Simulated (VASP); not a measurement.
# FeSi with PBEsol + U: from relaxation to properties, part 2 of 2

Aim: relax FeSi with PBEsol + U, compute its properties on that cell and hold them against experiment. The start is a cell from a database of measured crystal structures.

VASP 6.6.1; PBEsol, DFT+U (Fe d 4 eV), spin-polarised from a ferromagnetic start; plane waves and PAW (Fe, Si).

Still holding for the runs below: The magnetic state follows from one typed start and may not be the lowest. A U on the itinerant d states of such a compound is hard to justify; it moves the bands at the Fermi level and favours large moments.

So far, moment of the cell, from the last line of the log (μB): step 2 (relaxing cell and atoms (PBEsol + U)) 7.88; step 6 (total and projected DOS (PBEsol + U)) 7.92.

The database entry behind the starting cell differs from later determinations by our own check (an axis about 1.4 % long against later determinations), so it need not match the best structure at ambient conditions.

## (8) Volume scan with PBEsol + U, volume scale 0.94

An equation of state needs energies on both sides of the minimum, all on one mesh and cutoff.

Input file INCAR:

```
SYSTEM = FeSi
PREC = Accurate
ENCUT = 400
EDIFF = 1E-06
NELM = 100
ISMEAR = 0
SIGMA = 0.05
LREAL = .FALSE.
ALGO = Normal
GGA = PS
NBANDS = 36
ISPIN = 2
MAGMOM = 2.274 2.274 2.274 2.274 -0.109 -0.109 -0.109 -0.109
LDAU = .TRUE.
LDAUTYPE = 2
LDAUL = 2 -1
LDAUU = 4 0
LDAUJ = 0 0
LDAUPRINT = 1
LASPH = .TRUE.
LMAXMIX = 4
LORBIT = 11
LWAVE = .FALSE.
LCHARG = .FALSE.
KPAR = 4
ISIF = 2
```

Input file POSCAR:

```
FeSi
1.0
    4.4330793157      0.0000000000      0.0000000000
    0.0000000000      4.4330793157      0.0000000000
    0.0000000000      0.0000000000      4.4330793157
Fe Si
4 4
Direct
    0.1360686854      0.1360686854      0.1360686854
    0.3639313146      0.8639313146      0.6360686854
    0.6360686854      0.3639313146      0.8639313146
    0.8639313146      0.6360686854      0.3639313146
    0.8480858437      0.8480858437      0.8480858437
    0.6519141563      0.1519141563      0.3480858437
    0.3480858437      0.6519141563      0.1519141563
    0.1519141563      0.3480858437      0.6519141563
```

Input file KPOINTS:

```
Automatic mesh
0
Gamma
5 5 5
0 0 0
```

Potentials, in the order of the species: Fe and Si (PBE family, release 64).

The run is started by

```console
> mpirun -np 4 vasp_std
```

Wall time 15 s (4 MPI ranks of Intel Xeon 6975P-C (Granite Rapids), shared host); peak memory 0.76 GiB.

The scan keeps the cell's shape and the fractional positions fixed.

Numbers from this step:

| Item | Value |
| --- | --- |
| bands | 36 |
| irreducible k-points | 11 |
| free energy (TOTEN) | -47.77 eV |
| energy at zero smearing | -47.76 eV |
| Fermi energy | 10.22 eV |
| pressure | 5.610 GPa |
| moment of the cell, from the last line of the log | 6.519 μB |

Spin moment in the PAW sphere by atom:

```
atom  spin moment in the PAW sphere (μB)
 Fe1                                1.92
 Fe2                                1.92
 Fe3                                1.92
 Fe4                                1.92
 Si5                               -0.11
 Si6                               -0.11
 Si7                               -0.11
 Si8                               -0.11
```

Force by atom:

| atom | x (eV/Å) | y (eV/Å) | z (eV/Å) | size |
| --- | --- | --- | --- | --- |
| Fe1 | 0.158 | 0.158 | 0.158 | 0.274 |
| Fe2 | -0.158 | -0.158 | 0.158 | 0.274 |
| Fe3 | 0.158 | -0.158 | -0.158 | 0.274 |
| Fe4 | -0.158 | 0.158 | -0.158 | 0.274 |
| Si5 | -0.066 | -0.066 | -0.066 | 0.114 |
| Si6 | 0.066 | 0.066 | -0.066 | 0.114 |
| Si7 | -0.066 | 0.066 | 0.066 | 0.114 |
| Si8 | 0.066 | -0.066 | 0.066 | 0.114 |

The pressure here is 5.61 GPa.

## (9) Volume scan with PBEsol + U, volume scale 0.96

INCAR is that of step 8.

Changes to POSCAR since step 8:

```diff
@@ -2,5 +2,5 @@
 1.0
-    4.4330793157      0.0000000000      0.0000000000
-    0.0000000000      4.4330793157      0.0000000000
-    0.0000000000      0.0000000000      4.4330793157
+    4.4642992127      0.0000000000      0.0000000000
+    0.0000000000      4.4642992127      0.0000000000
+    0.0000000000      0.0000000000      4.4642992127
 Fe Si
```

KPOINTS is that of step 8.

The run is started by

```console
> mpirun -np 4 vasp_std
```

Elapsed: 14 s, on 4 MPI ranks; peak memory 0.78 GiB.

This step gave:

* SCF cycles: 21
* free energy (TOTEN): -47.83 eV
* energy at zero smearing: -47.82 eV
* Fermi energy: 10.06 eV
* pressure: 3.300 GPa
* moment of the cell, from the last line of the log: 6.992 μB

Spin moment in the PAW sphere by atom:

```
atom  spin moment in the PAW sphere (μB)
 Fe1                                2.05
 Fe2                                2.05
 Fe3                                2.05
 Fe4                                2.05
 Si5                               -0.11
 Si6                               -0.11
 Si7                               -0.11
 Si8                               -0.11
```

Force by atom:

```csv
atom,x (eV/Å),y (eV/Å),z (eV/Å),size
Fe1,0.101,0.101,0.101,0.175
Fe2,-0.101,-0.101,0.101,0.175
Fe3,0.101,-0.101,-0.101,0.175
Fe4,-0.101,0.101,-0.101,0.175
Si5,-0.038,-0.038,-0.038,0.065
Si6,0.038,0.038,-0.038,0.065
Si7,-0.038,0.038,0.038,0.065
Si8,0.038,-0.038,0.038,0.065
```

The pressure falls from 5.61 to 3.30 GPa.

The run ends at a pressure of 3.30 GPa, with forces up to 0.17 eV/Å.

## (10) Volume scan with PBEsol + U, volume scale 0.98

INCAR is that of step 9.

Changes to POSCAR since step 9:

```diff
@@ -2,5 +2,5 @@
 1.0
-    4.4642992127      0.0000000000      0.0000000000
-    0.0000000000      4.4642992127      0.0000000000
-    0.0000000000      0.0000000000      4.4642992127
+    4.4950884561      0.0000000000      0.0000000000
+    0.0000000000      4.4950884561      0.0000000000
+    0.0000000000      0.0000000000      4.4950884561
 Fe Si
```

KPOINTS is that of step 9.

The run is started by

```console
> mpirun -np 4 vasp_std
```

Wall time 17 s (4 MPI ranks); peak memory 0.79 GiB.

The pressure falls from 3.30 to 3.25 GPa.

The run ends at a pressure of 3.25 GPa, with forces up to 0.084 eV/Å.

## (11) Volume scan with PBEsol + U, volume scale 1

INCAR is that of step 10.

Changes to POSCAR since step 10:

```diff
@@ -2,5 +2,5 @@
 1.0
-    4.4950884561      0.0000000000      0.0000000000
-    0.0000000000      4.4950884561      0.0000000000
-    0.0000000000      0.0000000000      4.4950884561
+    4.5254615967      0.0000000000      0.0000000000
+    0.0000000000      4.5254615967      0.0000000000
+    0.0000000000      0.0000000000      4.5254615967
 Fe Si
```

KPOINTS is that of step 10.

The run is started by

```console
> mpirun -np 4 vasp_std
```

Run time: 15 s. Hardware: 4 MPI ranks; peak memory 0.81 GiB; 57 s of CPU time.

The pressure falls from 3.25 to 0.05 GPa.

The run ends at a pressure of 0.05 GPa, with forces up to 0.0059 eV/Å.

## (12) Volume scan with PBEsol + U, volume scale 1.02

INCAR is that of step 11.

Changes to POSCAR since step 11:

```diff
@@ -2,5 +2,5 @@
 1.0
-    4.5254615967      0.0000000000      0.0000000000
-    0.0000000000      4.5254615967      0.0000000000
-    0.0000000000      0.0000000000      4.5254615967
+    4.5554324145      0.0000000000      0.0000000000
+    0.0000000000      4.5554324145      0.0000000000
+    0.0000000000      0.0000000000      4.5554324145
 Fe Si
```

KPOINTS is that of step 11.

The run is started by

```console
> mpirun -np 4 vasp_std
```

Wall time 14 s (4 MPI ranks); peak memory 0.81 GiB.

The pressure falls from 0.05 to -2.79 GPa.

The run ends at a pressure of -2.79 GPa, with forces up to 0.068 eV/Å.

## (13) Volume scan with PBEsol + U, volume scale 1.04

INCAR is that of step 12.

Changes to POSCAR since step 12:

```diff
@@ -2,5 +2,5 @@
 1.0
-    4.5554324145      0.0000000000      0.0000000000
-    0.0000000000      4.5554324145      0.0000000000
-    0.0000000000      0.0000000000      4.5554324145
+    4.5850139733      0.0000000000      0.0000000000
+    0.0000000000      4.5850139733      0.0000000000
+    0.0000000000      0.0000000000      4.5850139733
 Fe Si
```

KPOINTS is that of step 12.

The run is started by

```console
> mpirun -np 4 vasp_std
```

It took 16 s on 4 MPI ranks; peak memory 0.79 GiB; 60 s of CPU time.

Spin moment in the PAW sphere by atom:

```csv
atom,spin moment in the PAW sphere (μB)
Fe1,2.39
Fe2,2.39
Fe3,2.39
Fe4,2.39
Si5,-0.11
Si6,-0.11
Si7,-0.11
Si8,-0.11
```

The pressure falls from -2.79 to -4.11 GPa.

The run ends at a pressure of -4.11 GPa, with forces up to 0.15 eV/Å.

## (14) Volume scan with PBEsol + U, volume scale 1.06

A prediction first. A parabola through the 6 pressures of evenly scaled cells so far, P = 0.17 -106.2 t -324 t² GPa with t = ln(V/V₁) and V₁ the volume at scale 1, gives -7.12 GPa at t = +0.0583.

INCAR is that of step 13.

Changes to POSCAR since step 13:

```diff
@@ -2,5 +2,5 @@
 1.0
-    4.5850139733      0.0000000000      0.0000000000
-    0.0000000000      4.5850139733      0.0000000000
-    0.0000000000      0.0000000000      4.5850139733
+    4.6142186714      0.0000000000      0.0000000000
+    0.0000000000      4.6142186714      0.0000000000
+    0.0000000000      0.0000000000      4.6142186714
 Fe Si
```

KPOINTS is that of step 13.

The run is started by

```console
> mpirun -np 4 vasp_std
```

Elapsed: 14 s, on 4 MPI ranks; peak memory 0.79 GiB.

Spin moment in the PAW sphere by atom:

```csv
atom,spin moment in the PAW sphere (μB)
Fe1,2.43
Fe2,2.43
Fe3,2.43
Fe4,2.43
Si5,-0.11
Si6,-0.11
Si7,-0.11
Si8,-0.11
```

The pressure falls from -4.11 to -6.31 GPa. The parabola predicted -7.12 GPa, -0.80 GPa off.

## (15) The series together

Times are for 4 MPI ranks of Intel Xeon 6975P-C (Granite Rapids), shared host. The series side by side:

```csv
no.,volume scale,energy above the lowest point (meV/atom),pressure (GPa),time,memory (GiB)
1,0.94,16.07,5.610,15 s,0.76
2,0.96,8.51,3.300,14 s,0.78
3,0.98,2.95,3.245,17 s,0.79
4,1,0,0.04567,15 s,0.81
5,1.02,1.81,-2.795,14 s,0.81
6,1.04,6.41,-4.110,16 s,0.79
7,1.06,13.03,-6.313,14 s,0.79
```

## (16) Fit for PBEsol + U

This step: Birch-Murnaghan fit, PBEsol, DFT+U (Fe d 4 eV); plane waves and PAW (VASP 6.6.1).

Derived from the runs above.

The fit is poor or the pressure derivative of its modulus unusual (most solids lie near 4 to 5), which can come from the mesh or from a state that changes along the scan.

Numbers from this step:

* pressure derivative of the bulk modulus: -1.759
* r.m.s. error of the fit: 3.90e-4 eV/atom
* minimum inside the sampled range: yes
* bulk modulus: 109.9 GPa
* equilibrium volume of the fit: 11.63 Å³/atom

The energy above the fitted minimum by volume:

| volume (Å³/atom) | energy above the fitted minimum (eV/atom) |
| --- | --- |
| 10.890 | 0.0154 |
| 11.122 | 0.00786 |
| 11.353 | 0.00230 |
| 11.585 | -6.5e-4 |
| 11.817 | 0.00116 |
| 12.049 | 0.00577 |
| 12.280 | 0.0124 |

The fitted volume lies +0.37 % from the relaxed one. The atoms bear forces along the scan, since they were held; freeing them would lower the modulus.

## (17) Independent-particle dielectric function (PBEsol + U)

This step: PBEsol, DFT+U (Fe d 4 eV), spin-polarised from a ferromagnetic start; plane waves and PAW (Fe, Si) (VASP 6.6.1).

LOPTICS sums transitions from filled to empty bands. The mesh is finer than in the run before. NBANDS is raised for it.

Changes to INCAR since step 14:

```diff
@@ -10,3 +10,3 @@
 GGA = PS
-NBANDS = 36
+NBANDS = 88
 ISPIN = 2
@@ -25,2 +25,4 @@
 KPAR = 4
-ISIF = 2
+LOPTICS = .TRUE.
+NEDOS = 1500
+CSHIFT = 0.1
```

Changes to POSCAR since step 14:

```diff
@@ -2,5 +2,5 @@
 1.0
-    4.6142186714      0.0000000000      0.0000000000
-    0.0000000000      4.6142186714      0.0000000000
-    0.0000000000      0.0000000000      4.6142186714
+    4.5254615967      0.0000000000      0.0000000000
+    0.0000000000      4.5254615967      0.0000000000
+    0.0000000000      0.0000000000      4.5254615967
 Fe Si
```

Input file KPOINTS:

```
Automatic mesh
0
Gamma
7 7 7
0 0 0
```

The run is started by

```console
> mpirun -np 4 vasp_std
```

Elapsed: 54 s, on 4 MPI ranks; peak memory 1.9 GiB.

These are independent-particle spectra without excitons or local fields, and fine structure depends on the mesh and on CSHIFT. The intraband (Drude) part is not in this spectrum.

This step gave:

| Property | Result |
| --- | --- |
| SCF cycles | 20 |
| bands | 88 |
| irreducible k-points | 24 |
| free energy (TOTEN) | -47.89 eV |
| energy at zero smearing | -47.88 eV |
| Fermi energy | 9.63 eV |
| pressure | 0.2801 GPa |
| moment of the cell, from the last line of the log | 7.858 μB |

Spin moment in the PAW sphere by atom:

| atom | spin moment in the PAW sphere (μB) |
| --- | --- |
| Fe1 | 2.26 |
| Fe2 | 2.26 |
| Fe3 | 2.26 |
| Fe4 | 2.26 |
| Si5 | -0.11 |
| Si6 | -0.11 |
| Si7 | -0.11 |
| Si8 | -0.11 |

Imaginary dielectric function, xx against photon energy; read off at these points:

| photon energy (eV) | imaginary dielectric function, xx |
| --- | --- |
| 0.00 | 0 |
| 0.23 | 100 |
| 0.50 | 64.6 |
| 1.00 | 27.6 |
| 1.50 | 24.1 |
| 2.00 | 25.4 |
| 2.50 | 16.8 |
| 3.00 | 14.5 |
| 3.50 | 10.6 |
| 4.00 | 9.09 |
| 4.50 | 10.5 |
| 5.00 | 11.7 |
| 5.50 | 12.6 |
| 6.00 | 13.3 |
| 6.50 | 12.0 |
| 7.00 | 10.5 |
| 7.50 | 8.85 |
| 8.00 | 6.64 |
| 8.50 | 5.55 |
| 9.00 | 4.48 |
| 9.50 | 3.59 |
| 10.00 | 3.08 |
| 10.50 | 2.89 |
| 11.00 | 2.38 |
| 11.50 | 2.29 |
| 12.00 | 1.85 |
| 12.50 | 1.54 |
| 13.00 | 1.40 |
| 13.50 | 1.28 |
| 14.00 | 1.22 |
| 14.50 | 1.07 |
| 15.00 | 0.900 |
| 15.50 | 0.784 |
| 16.00 | 0.709 |
| 16.50 | 0.633 |
| 17.00 | 0.555 |
| 17.50 | 0.530 |
| 18.00 | 0.474 |
| 18.50 | 0.431 |
| 19.00 | 0.400 |
| 19.50 | 0.394 |
| 20.00 | 0.362 |
| 20.50 | 0.340 |
| 21.00 | 0.327 |
| 21.50 | 0.306 |
| 22.00 | 0.302 |
| 22.50 | 0.297 |
| 23.00 | 0.299 |
| 23.50 | 0.295 |
| 24.00 | 0.270 |
| 24.50 | 0.259 |

Real dielectric function, xx against photon energy:

photon energy (eV), real dielectric function, xx and a bar from the least value:
```
        0        171 ##############################
        1         12 ###
        2          4 #
        3          0 #
        4          4 #
        5          4 ##
        6          2 #
        7         -4 
        8         -5 
        9         -4 
       10         -3 
       11         -3 
       12         -2 
       13         -2 #
       14         -1 #
       15         -1 #
       16         -1 #
       17         -1 #
       18          0 #
       19          0 #
       20          0 #
       21          0 #
       22          0 #
       23          0 #
       24          0 #
```

## (18) Summary of results

```
relaxed volume                            : 11.59 Å³/atom
relaxed conventional cell a, b, c         : 4.525, 4.525, 4.525 Å
space group after relaxing, within 0.02 Å : P2_13 (No. 198)
moment of the cell (7×7×7 mesh)           : 7.92 μB
largest site moment (7×7×7 mesh)          : 2.28 μB on Fe1
band gap                                  : none, a metal
DOS at the Fermi level                    : 3.89 states/eV/cell
```

With PBEsol + U, FeSi relaxes to 11.59 Å³/atom in space group P2_13, comes out as a metal and keeps moments of up to 2.28 μB (7×7×7 mesh). Against the listed cell the volume lies -1.7 %. Not obtained: vibrations at Γ (PBEsol + U), because the run did not converge. Bands along the symmetry lines (PBEsol + U), spin up: Of the bands kept, 3 cross the Fermi level on this path. Bands along the symmetry lines (PBEsol + U), spin down: Of the bands kept, 3 cross the Fermi level on this path. The k-sampling is coarse for a metal, so the Fermi level, moments, pressures and the shape of the cell carry errors. Only the typed magnetic starts were tried, so the magnetic ground state may differ and with it the other results. In such a metal, moments, volume and the states at the Fermi level hinge on the chosen U. No search among competing phases was made, and a listed structure need not be the one stable at ambient conditions. All values are for a static lattice at zero temperature.

Calculation against experiment:

```
              quantity  measured   PBEsol, DFT+U
lattice constant a (Å)     4.495  4.525 (+0.7 %)
```

Measured values from arxiv:cond-mat/0703031 (2007).

How well it matches: The lattice constant a is off by +0.7 %. The magnetic state of these runs (an ordered one) need not be that of the sample, so the match is not graded. Zero-point motion and thermal expansion are not in the computed lattice constants.

[Lines on the potential files, build, host, timing and source positions are cut from VASP's logs without a mark.]

[Logs are printed without paths, hosts, clocks, repeated set-up lines and the standing remarks that a program may print on its own settings, such as how far it seeks lower states.]

[Hosts, paths, dates, database ids (printed as entryN), source tags and the programs' standing remarks are cut or masked in the printed files.]

[A measured line is paired with the nearest computed mode of its activity, which favours agreement.]

[In band tables of VASP the shares of atoms and orbitals are scaled to a sum of 1 inside the atoms' spheres.]
